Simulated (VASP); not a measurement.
# CdPt (P1) in VASP: single point with PBEsol

Aim: the single point of CdPt with PBEsol.

All numbers are computed with VASP 6.6.1; they aren't measurements. Logs are shortened: lines on timing, memory, paths and dates and some standing lists are left out, and cuts for length are marked.

**1. The cell of the first run**

The typed cell holds 8 atoms: a = 5.858 Å, b = 5.858 Å, c = 3.872 Å, α = 90.00°, β = 90.00°, γ = 90.00°.

**2. Single point, PBEsol**

INCAR

```
SYSTEM = CdPt
ALGO     = Fast           ! electronic algorithm
EDIFF    = 1E-6           ! SCF threshold, eV
ENCUT    = 520            ! plane-wave cutoff, eV
GGA      = PS             ! functional
ISIF     = 2              ! what is computed and relaxed
ISMEAR   = 0              ! smearing method
LASPH    = .True.         ! aspherical terms in the spheres
LCHARG   = .False.        ! write CHGCAR
LREAL    = .False.        ! projectors in reciprocal space
LWAVE    = .False.        ! write WAVECAR
NBANDS   = 54             ! bands
NELM     = 80             ! most SCF steps
PREC     = Accurate       ! precision mode
SIGMA    = 0.05           ! smearing width, eV
```

KPOINTS

```
k-points
0
Gamma
  3 3 4
  0 0 0
```

POSCAR

```
CdPt
1.0
    5.8576883785      0.0000000000      0.0000000000
    0.0000000000      5.8576883785      0.0000000000
    0.0000000000      0.0000000000      3.8718958841
Cd Pt
4 4
Direct
    0.4957974567      0.0075183242      0.0066455816
    0.5101947743      0.5048815862     -0.0226418795
    1.0083245503     -0.0010265141     -0.0000857461
    0.9860147257      0.4764562093     -0.0111353717
    0.2404243635      0.2500274691      0.4889790575
    0.2499718157      0.7550865997      0.5096213997
    0.7583039098      0.2615164722      0.4964593722
    0.7530711289      0.7495863071      0.5130401383
```

Potentials or basis: VASP PAW PBE potentials, release 64 (Cd, Pt).

Started as:

```sh
cat potpaw_PBE.64/Cd/POTCAR potpaw_PBE.64/Pt/POTCAR > POTCAR
mpirun -np 1 vasp_std > vasp.out
```

OUTCAR:

```text
SYSTEM = CdPt
   EDIFF = 1E-6
   ENCUT = 520
   GGA = PS
   ISIF = 2
   ISMEAR = 0
   LASPH = .True.
   LREAL = .False.
   NELM = 80
   PREC = Accurate

 ion  position               nearest neighbor table
   1  0.496  0.008  0.007-   5 2.78   6 2.82   6 2.84   3 2.86   7 2.86   8 2.86   5 2.88   8 2.90
                             7 2.91   2 2.92   2 2.95   3 3.00
   2  0.510  0.505  0.977-   8 2.70   7 2.76   6 2.78   4 2.79   7 2.86   5 2.88   8 2.89   1 2.92
                             5 2.94   1 2.95   6 2.95   4 3.08
   3  0.008  0.999  1.000-   5 2.76   6 2.77   4 2.80   8 2.81   5 2.82   6 2.82   1 2.86   7 2.86
                             7 2.88   8 2.88   1 3.00   4 3.06
   4  0.986  0.476  0.989-   7 2.65   7 2.69   5 2.78   5 2.78   2 2.79   8 2.80   3 2.80   6 2.92
                             8 2.92   6 3.02   3 3.06   2 3.08
   5  0.240  0.250  0.489-   3 2.76   4 2.78   4 2.78   1 2.78   3 2.82   7 2.83   1 2.88   2 2.88
                             6 2.90   2 2.94   6 2.96   7 3.03
   6  0.250  0.755  0.510-   3 2.77   2 2.78   3 2.82   1 2.82   1 2.84   5 2.90   8 2.91   4 2.92
                             8 2.95   2 2.95   5 2.96   4 3.02
   7  0.758  0.262  0.496-   4 2.65   4 2.69   2 2.76   5 2.83   1 2.86   8 2.86   2 2.86   3 2.86
                             3 2.88   1 2.91   8 3.00   5 3.03
   8  0.753  0.750  0.513-   2 2.70   4 2.80   3 2.81   7 2.86   1 2.86   3 2.88   2 2.89   1 2.90
                             6 2.91   4 2.92   6 2.95   7 3.00

  LATTYP: Found a simple tetragonal cell.
 ALAT       =     5.8576883785
 C/A-ratio  =     0.6609938313

  Lattice vectors:

 A1 = (   5.8576883785,   0.0000000000,   0.0000000000)
 A2 = (   0.0000000000,   5.8576883785,   0.0000000000)
 A3 = (   0.0000000000,   0.0000000000,   3.8718958841)

Analysis of symmetry for initial positions (statically):
=====================================================================
 Subroutine PRICEL returns:
 Original cell was already a primitive cell.

 Routine SETGRP: Setting up the symmetry group for a
 simple tetragonal supercell.

 Subroutine GETGRP returns: Found  1 space group operations
 (whereof  1 operations were pure point group operations)
 out of a pool of 16 trial point group operations.

The static configuration has the point symmetry C_1 .

Analysis of symmetry for dynamics (positions and initial velocities):
=====================================================================
 Subroutine PRICEL returns:
 Original cell was already a primitive cell.

 Routine SETGRP: Setting up the symmetry group for a
 simple tetragonal supercell.

 Subroutine GETGRP returns: Found  1 space group operations
 (whereof  1 operations were pure point group operations)
 out of a pool of 16 trial point group operations.

The dynamic configuration has the point symmetry C_1 .

 Subroutine INISYM returns: Found  1 space group operations
 (whereof  1 operations are pure point group operations),
 and found     1 'primitive' translations

----------------------------------------------------------------------------------------

                                     Primitive cell

  volume of cell :     132.8545

  direct lattice vectors                    reciprocal lattice vectors
     5.857688378  0.000000000  0.000000000     0.170715807  0.000000000  0.000000000
     0.000000000  5.857688378  0.000000000     0.000000000  0.170715807  0.000000000
     0.000000000  0.000000000  3.871895884     0.000000000  0.000000000  0.258271408

  length of vectors
     5.857688378  5.857688378  3.871895884     0.170715807  0.170715807  0.258271408

  position of ions in fractional coordinates (direct lattice)
     0.495797457  0.007518324  0.006645582
     0.510194774  0.504881586  0.977358121
     0.008324550  0.998973486  0.999914254
     0.986014726  0.476456209  0.988864628
     0.240424363  0.250027469  0.488979058
     0.249971816  0.755086600  0.509621400
     0.758303910  0.261516472  0.496459372
     0.753071129  0.749586307  0.513040138

  ion indices of the primitive-cell ions
   primitive index   ion index
                 1           1
                 2           2
                 3           3
                 4           4
                 5           5
                 6           6
                 7           7
                 8           8

----------------------------------------------------------------------------------------

 KPOINTS: k-points

Automatic generation of k-mesh.
 Grid dimensions read from file:
 generate k-points for:    3    3    4

 Generating k-lattice:

  Cartesian coordinates                     Fractional coordinates (reciprocal lattice)
     0.056905269  0.000000000  0.000000000     0.333333333  0.000000000  0.000000000
     0.000000000  0.056905269  0.000000000     0.000000000  0.333333333  0.000000000
     0.000000000  0.000000000  0.064567852     0.000000000  0.000000000  0.250000000

  Length of vectors
     0.056905269  0.056905269  0.064567852

  Shift w.r.t. Gamma in fractional coordinates (k-lattice)
     0.000000000  0.000000000  0.000000000

 Subroutine IBZKPT returns following result:
 ===========================================

 Found     19 irreducible k-points:

 Following reciprocal coordinates:
            Coordinates               Weight
  0.000000  0.000000  0.000000      1.000000
  0.333333  0.000000  0.000000      2.000000
  0.000000  0.333333  0.000000      2.000000
  0.333333  0.333333  0.000000      2.000000
 -0.333333  0.333333  0.000000      2.000000
  0.000000  0.000000  0.250000      2.000000
[... 11 lines left out ...]
  0.333333  0.333333  0.500000      2.000000
 -0.333333  0.333333  0.500000      2.000000
   k-points           NKPTS =     19   k-points in BZ     NKDIM =     19   number of bands    NBANDS=     54
   number of dos      NEDOS =    301   number of ions     NIONS =      8
   total plane-waves  NPLWV =  69120
   dimension x,y,z NGX =    48 NGY =   48 NGZ =   30
   dimension x,y,z NGXF=    96 NGYF=   96 NGZF=   60
   ions per type =               4   4
   NGX,Y,Z   is equivalent  to a cutoff of  13.62, 13.62, 12.88 a.u.
   NGXF,Y,Z  is equivalent  to a cutoff of  27.25, 27.25, 25.76 a.u.
 SYSTEM =  CdPt
   PREC   = accura    normal or accurate (medium, high low for compatibility)
   ISTART =      0    job   : 0-new  1-cont  2-samecut
   ICHARG =      2    charge: 1-file 2-atom 10-const
   ISPIN  =      1    spin polarized calculation?
   LNONCOLLINEAR =      F non collinear calculations
   LSORBIT =      F    spin-orbit coupling
   LASPH  =      T    aspherical Exc in radial PAW
   ENCUT  =  520.0 eV  38.22 Ry    6.18 a.u.  10.89 10.89  7.20*2*pi/ulx,y,z
   NELM   =     80;   NELMIN=  2; NELMDL= -5     # of ELM steps
   EDIFF  = 0.1E-05   stopping-criterion for ELM
   LREAL  =      F    real-space projection
   EDIFFG = 0.1E-04   stopping-criterion for IOM
   NSW    =      0    number of steps for IOM
   IBRION =     -1    ionic relax: 0-MD 1-quasi-New 2-CG
   NFREE  =      0    steps in history (QN), initial steepest desc. (CG)
   ISIF   =      2    stress and relaxation
   ISYM   =      2    0-nonsym 1-usesym 2-fastsym
   POTIM  = 0.5000    time-step for ionic-motion
   TEBEG  =    0.0;   TEEND  =   0.0 temperature during run
   PSTRESS=    0.0 pullay stress
   NELECT =      88.0000    total number of electrons
   NUPDOWN=      -1.0000    fix difference up-down
   EMIN   =  10.00;   EMAX   =-10.00  energy-range for DOS
   EFERMI =   0.00;   METHOD = LEGACY
   ISMEAR =     0;   SIGMA  =   0.05  broadening in eV -4-tet -1-fermi 0-gaus
   EFERMI_NEDOS =   21; number of points for ismear=-14 and -15
   IALGO  =     68    algorithm
   IMIX   =      4    mixing-type and parameters
     AMIX     =   0.40;   BMIX     =  1.00
     AMIX_MAG =   1.60;   BMIX_MAG =  1.00
  volume/ion in A,a.u.               =      16.61       112.07
  Fermi-wavevector in a.u.,A,eV,Ry     =   1.427065  2.696761 27.708449  2.036514
  Thomas-Fermi vector in A             =   2.547274
   LORBIT       =      0    0 simple, 1 ext, 2 COOP (PROOUT), +10 PAW based schemes
   GGA     = PS    functional components
   LHFCALC =     F    Hartree Fock is set to
   AEXX    =    0.0000 exact exchange contribution
   IVDW    =     0    specifies the selected vdW correction
   LEPSILON=     F    determine dielectric tensor
   LRPA    =     F    only Hartree local field effects (RPA)
 non-spin polarized calculation
 RMM-DIIS sequential band-by-band and
 Gauss-broadening in eV      SIGMA  =   0.05
  energy-cutoff  :      520.00
  volume of cell :      132.85
 maximum number of plane-waves:      3598
 NGX is ok and might be reduce to    48
   NGX = 21   NGY = 21   NGZ = 15

 number of electron      88.0000004 magnetization

 Free energy of the ion-electron system (eV)
  ---------------------------------------------------
  ext. energy  EPLUGINS =         0.00000000
  ---------------------------------------------------
  free energy    TOTEN  =       -34.89242064 eV

  energy without entropy =      -34.88604890  energy(sigma->0) =      -34.88923477

 E-fermi :   6.8353     XC(G=0): -12.8397

 val. band max:        6.8256839390   @ k =   0.0000   0.0000   0.0000
 cond. band min:       6.8379160339   @ k =   0.0000   0.0000   0.0000
 fundamental gap:      0.0122320949
 Fermi energy:         6.8352960521

 k-point     1 :       0.0000    0.0000    0.0000
  band No.  band energies     occupation
      1      -3.0851      2.00000
      2      -2.9919      2.00000
      3      -2.8591      2.00000
      4      -2.6035      2.00000
      5      -2.5007      2.00000
      6      -2.4904      2.00000
[... 46 lines left out ...]
     53      15.3080      0.00000
     54      15.5240      0.00000

 k-point     2 :       0.3333    0.0000    0.0000
  band No.  band energies     occupation
      1      -2.7743      2.00000
      2      -2.7491      2.00000
      3      -2.5173      2.00000
      4      -2.4589      2.00000
      5      -2.4244      2.00000
      6      -2.4016      2.00000
[... 46 lines left out ...]
     53      14.5804      0.00000
     54      14.6942      0.00000

 k-point     3 :       0.0000    0.3333    0.0000
  band No.  band energies     occupation
      1      -2.7897      2.00000
      2      -2.7443      2.00000
      3      -2.5281      2.00000
      4      -2.4435      2.00000
      5      -2.4206      2.00000
      6      -2.4010      2.00000
[... 46 lines left out ...]
     53      14.6280      0.00000
     54      14.7033      0.00000
[... 799 lines left out ...]
 k-point    18 :       0.3333    0.3333    0.5000
  band No.  band energies     occupation
      1      -2.4988      2.00000
      2      -2.4777      2.00000
      3      -2.4289      2.00000
      4      -2.3355      2.00000
      5      -2.2548      2.00000
      6      -2.2165      2.00000
[... 46 lines left out ...]
     53      12.8634      0.00000
     54      13.9101      0.00000

 k-point    19 :      -0.3333    0.3333    0.5000
  band No.  band energies     occupation
      1      -2.4953      2.00000
      2      -2.4772      2.00000
      3      -2.4314      2.00000
      4      -2.2959      2.00000
      5      -2.2784      2.00000
      6      -2.2492      2.00000
[... 46 lines left out ...]
     53      12.9442      0.00000
     54      13.8697      0.00000

------------------------ aborting loop because EDIFF is reached ----------------------------------------

  FORCE on cell =-STRESS in cart. coord.  units (eV):
  Direction    XX          YY          ZZ          XY          YZ          ZX
  --------------------------------------------------------------------------------------
  -------------------------------------------------------------------------------------
  Total        2.4675890      2.0150417      2.2430770     -0.1052049      0.1703954     -0.0228389
  in kB       29.7582380     24.3006797     27.0507036     -1.2687328      2.0549076     -0.2754285
  external PRESSURE =      27.0365404 kB  Pullay stress =       0.0000000 kB

 VOLUME and BASIS-vectors are now :
 -----------------------------------------------------------------------------
  energy-cutoff  :      520.00
  volume of cell :      132.85
      direct lattice vectors                 reciprocal lattice vectors
     5.857688378  0.000000000  0.000000000     0.170715807  0.000000000  0.000000000
     0.000000000  5.857688378  0.000000000     0.000000000  0.170715807  0.000000000
     0.000000000  0.000000000  3.871895884     0.000000000  0.000000000  0.258271408

 POSITION                                       TOTAL-FORCE (eV/Angst)
 -----------------------------------------------------------------------------------
      2.90423      0.04404      0.02573         0.494445     -0.104471     -0.092415
      2.98856      2.95744      3.78423        -1.030865     -0.033014      0.779577
      0.04876      5.85168      3.87156        -0.581940     -0.648271      0.061246
      5.77577      2.79093      3.82878         1.209731      1.483033      0.433354
      1.40833      1.46458      1.89328         0.796715      0.360892      0.181585
      1.46426      4.42306      1.97320        -0.064393     -0.513764     -0.421791
      4.44191      1.53188      1.92224        -0.934601     -1.130047     -0.287422
      4.41126      4.39084      1.98644         0.110909      0.585641     -0.654133
 -----------------------------------------------------------------------------------
    total drift:                               -0.000239      0.000152     -0.000075

  FREE ENERGIE OF THE ION-ELECTRON SYSTEM (eV)
  ---------------------------------------------------
  free  energy   TOTEN  =       -34.8924206387 eV

  energy  without entropy=      -34.8860489029  energy(sigma->0) =      -34.88923477
```

It took 88 s on 1 thread of AMD EPYC 9R45 (Zen 5), shared host; peak memory 0.27 GiB.

Results:

```
Free energy            : -34.8924 eV
Pressure               : 2.7 GPa
Largest force          : 1.962 eV/Å
Band gap on the k mesh : zero (bands 44 and 45 overlap by 1.09 eV)
```

Forces on the atoms (eV/Å):
```
Cd   0.494 -0.104 -0.092
Cd  -1.031 -0.033  0.780
Cd  -0.582 -0.648  0.061
Cd   1.210  1.483  0.433
Pt   0.797  0.361  0.182
Pt  -0.064 -0.514 -0.422
Pt  -0.935 -1.130 -0.287
Pt   0.111  0.586 -0.654
```

Stress tensor (GPa, compression positive):
```
 2.98 -0.13 -0.03
-0.13  2.43  0.21
-0.03  0.21  2.71
```

Levels at points of the mesh, in eV from the Fermi level:
```tsv
k point	band 42	band 43	band 44	band 45	band 46	band 47
(0.00, 0.00, 0.00)	-0.97	-0.01	0.00	0.05	0.84	0.91
(0.00, 0.00, 0.50)	-1.47	-1.21	-1.18	-1.04	0.02	2.62
```

Caveat: the k points lie up to 0.41 Å⁻¹ apart, too coarse for converged energies and pressures of a metal; the atoms stand as in a frame of molecular dynamics; the PAW data sets were made with another functional, which shifts forces and pressure a little; spin-orbit coupling is left out, which moves the levels of the heavy elements.
